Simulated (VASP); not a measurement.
# TaO2 (P4_2/mnm) in VASP: further runs, part 2 of 2

VASP 6.6.1.

## Step 3: Single point, r2SCAN (10.65 Å³/atom)

This run uses another cell than the first one, of 10.65 Å³/atom.

POSCAR

```
TaO2
1.0
    4.8279310201      0.0000000000      0.0000000000
    0.0000000000      4.8279310201      0.0000000000
    0.0000000000      0.0000000000      2.7425409364
Ta O
2 4
Direct
    0.0000000000      0.0000000000      0.5000000000
    0.5000000000      0.5000000000      0.0000000000
    0.7171017955      0.2828982045      0.5000000000
    0.2828982045      0.7171017955      0.5000000000
    0.2171017955      0.2171017955      0.0000000000
    0.7828982045      0.7828982045      0.0000000000
```

INCAR.step1

```
SYSTEM = TaO2
ALGO = Normal
EDIFF = 1E-4
ENCUT = 520
GGA = PE
ISMEAR = 0
LASPH = .True.
LCHARG = .False.
LREAL = .False.
LWAVE = .True.
NBANDS = 32
NELM = 80
PREC = Accurate
SIGMA = 0.1
```

INCAR.step2

```
SYSTEM = TaO2
ALGO = Normal
EDIFF = 1E-6
ENCUT = 520
ISIF = 2
ISMEAR = 0
ISTART = 1
LASPH = .True.
LCHARG = .False.
LMIXTAU = .True.
LREAL = .False.
LWAVE = .False.
METAGGA = R2SCAN
NBANDS = 32
NELM = 80
PREC = Accurate
SIGMA = 0.1
```

KPOINTS

```
k-points
0
Gamma
  8 8 12
  0 0 0
```

Potentials or basis: VASP PAW PBE potentials, release 64 (Ta_pv, O).

The run is started by

```console
> cat potpaw_PBE.64/Ta_pv/POTCAR potpaw_PBE.64/O/POTCAR > POTCAR
> cp INCAR.step1 INCAR
> mpirun -np 1 vasp_std > vasp.out
> cp INCAR.step2 INCAR
> mpirun -np 1 vasp_std > vasp.out
```

OUTCAR:

```text
SYSTEM = TaO2
   EDIFF = 1E-6
   ENCUT = 520
   ISIF = 2
   ISMEAR = 0
   ISTART = 1
   LASPH = .True.
   LREAL = .False.
   METAGGA = R2SCAN
   NELM = 80
   PREC = Accurate

 ion  position               nearest neighbor table
   1  0.000  0.000  0.500-   3 1.93   4 1.93   5 2.02   6 2.02   5 2.02   6 2.02
   2  0.500  0.500  0.000-   5 1.93   6 1.93   3 2.02   4 2.02   3 2.02   4 2.02
   3  0.717  0.283  0.500-   1 1.93   2 2.02   2 2.02
   4  0.283  0.717  0.500-   1 1.93   2 2.02   2 2.02
   5  0.217  0.217  0.000-   2 1.93   1 2.02   1 2.02
[... 1051 lines left out ...]
  -------------------------------------------------------------------------------------
  Total       13.6486990     13.6486990     13.7425488      0.0000000      0.0000000      0.0000000
  in kB      342.0791518    342.0791518    344.4313213      0.0000000      0.0000000      0.0000000
  external PRESSURE =     342.8632083 kB  Pullay stress =       0.0000000 kB

 VOLUME and BASIS-vectors are now :
 -----------------------------------------------------------------------------
  energy-cutoff  :      520.00
  volume of cell :       63.93
      direct lattice vectors                 reciprocal lattice vectors
     4.827931020  0.000000000  0.000000000     0.207128063  0.000000000  0.000000000
     0.000000000  4.827931020  0.000000000     0.000000000  0.207128063  0.000000000
     0.000000000  0.000000000  2.742540936     0.000000000  0.000000000  0.364625369

 POSITION                                       TOTAL-FORCE (eV/Angst)
 -----------------------------------------------------------------------------------
      0.00000      0.00000      1.37127        -0.000000      0.000000      0.000000
      2.41397      2.41397      0.00000        -0.000000      0.000000      0.000000
      3.46212      1.36581      1.37127        -0.005184      0.005184      0.000000
      1.36581      3.46212      1.37127         0.005184     -0.005184      0.000000
      1.04815      1.04815      0.00000        -0.005184     -0.005184     -0.000000
      3.77978      3.77978      0.00000         0.005184      0.005184      0.000000
 -----------------------------------------------------------------------------------
    total drift:                                0.000000     -0.000000      0.000000

  FREE ENERGIE OF THE ION-ELECTRON SYSTEM (eV)
  ---------------------------------------------------
  free  energy   TOTEN  =      -137.2447854420 eV

  energy  without entropy=     -137.2379315655  energy(sigma->0) =     -137.24135850
```

It took 5.4 min on 1 thread of Intel Xeon Platinum 8488C (Sapphire Rapids), shared host; peak memory 0.29 GiB.

Results:

| Quantity | Value |
| --- | --- |
| Free energy | -137.2448 eV |
| Pressure | 34.3 GPa |
| Largest force | 0.007 eV/Å |
| Band gap on the k mesh | zero (bands 23 and 24 overlap by 3.50 eV) |

Forces on the atoms (eV/Å):
```
Ta   0.000  0.000  0.000
Ta   0.000  0.000  0.000
O   -0.005  0.005  0.000
O    0.005 -0.005  0.000
O   -0.005 -0.005  0.000
O    0.005  0.005  0.000
```

Stress tensor (GPa, compression positive):
```
34.21  0.00  0.00
 0.00 34.21  0.00
 0.00  0.00 34.44
```

Levels at points of the mesh, in eV from the Fermi level:
```csv
k point,band 22,band 23,band 24,band 25,band 26,band 27
"(0.00, 0.00, 0.00)",-3.82,-2.36,-1.87,0.56,2.24,2.24
"(0.50, 0.00, 0.00)",-4.68,-1.19,-1.19,2.73,2.73,3.24
"(0.50, 0.50, 0.00)",-4.67,-2.16,-2.16,2.32,2.32,3.24
"(0.00, 0.00, 0.50)",-5.19,1.32,1.32,2.04,2.04,5.11
"(0.50, 0.00, 0.50)",-5.10,-0.57,-0.57,2.65,2.65,5.20
"(0.50, 0.50, 0.50)",-4.61,0.78,0.78,1.43,1.43,5.10
```

Caveat: the cell stands under pressure; the PAW data sets were made with another functional, which shifts forces and pressure a little; spin-orbit coupling is left out, which moves the levels of the heavy elements.
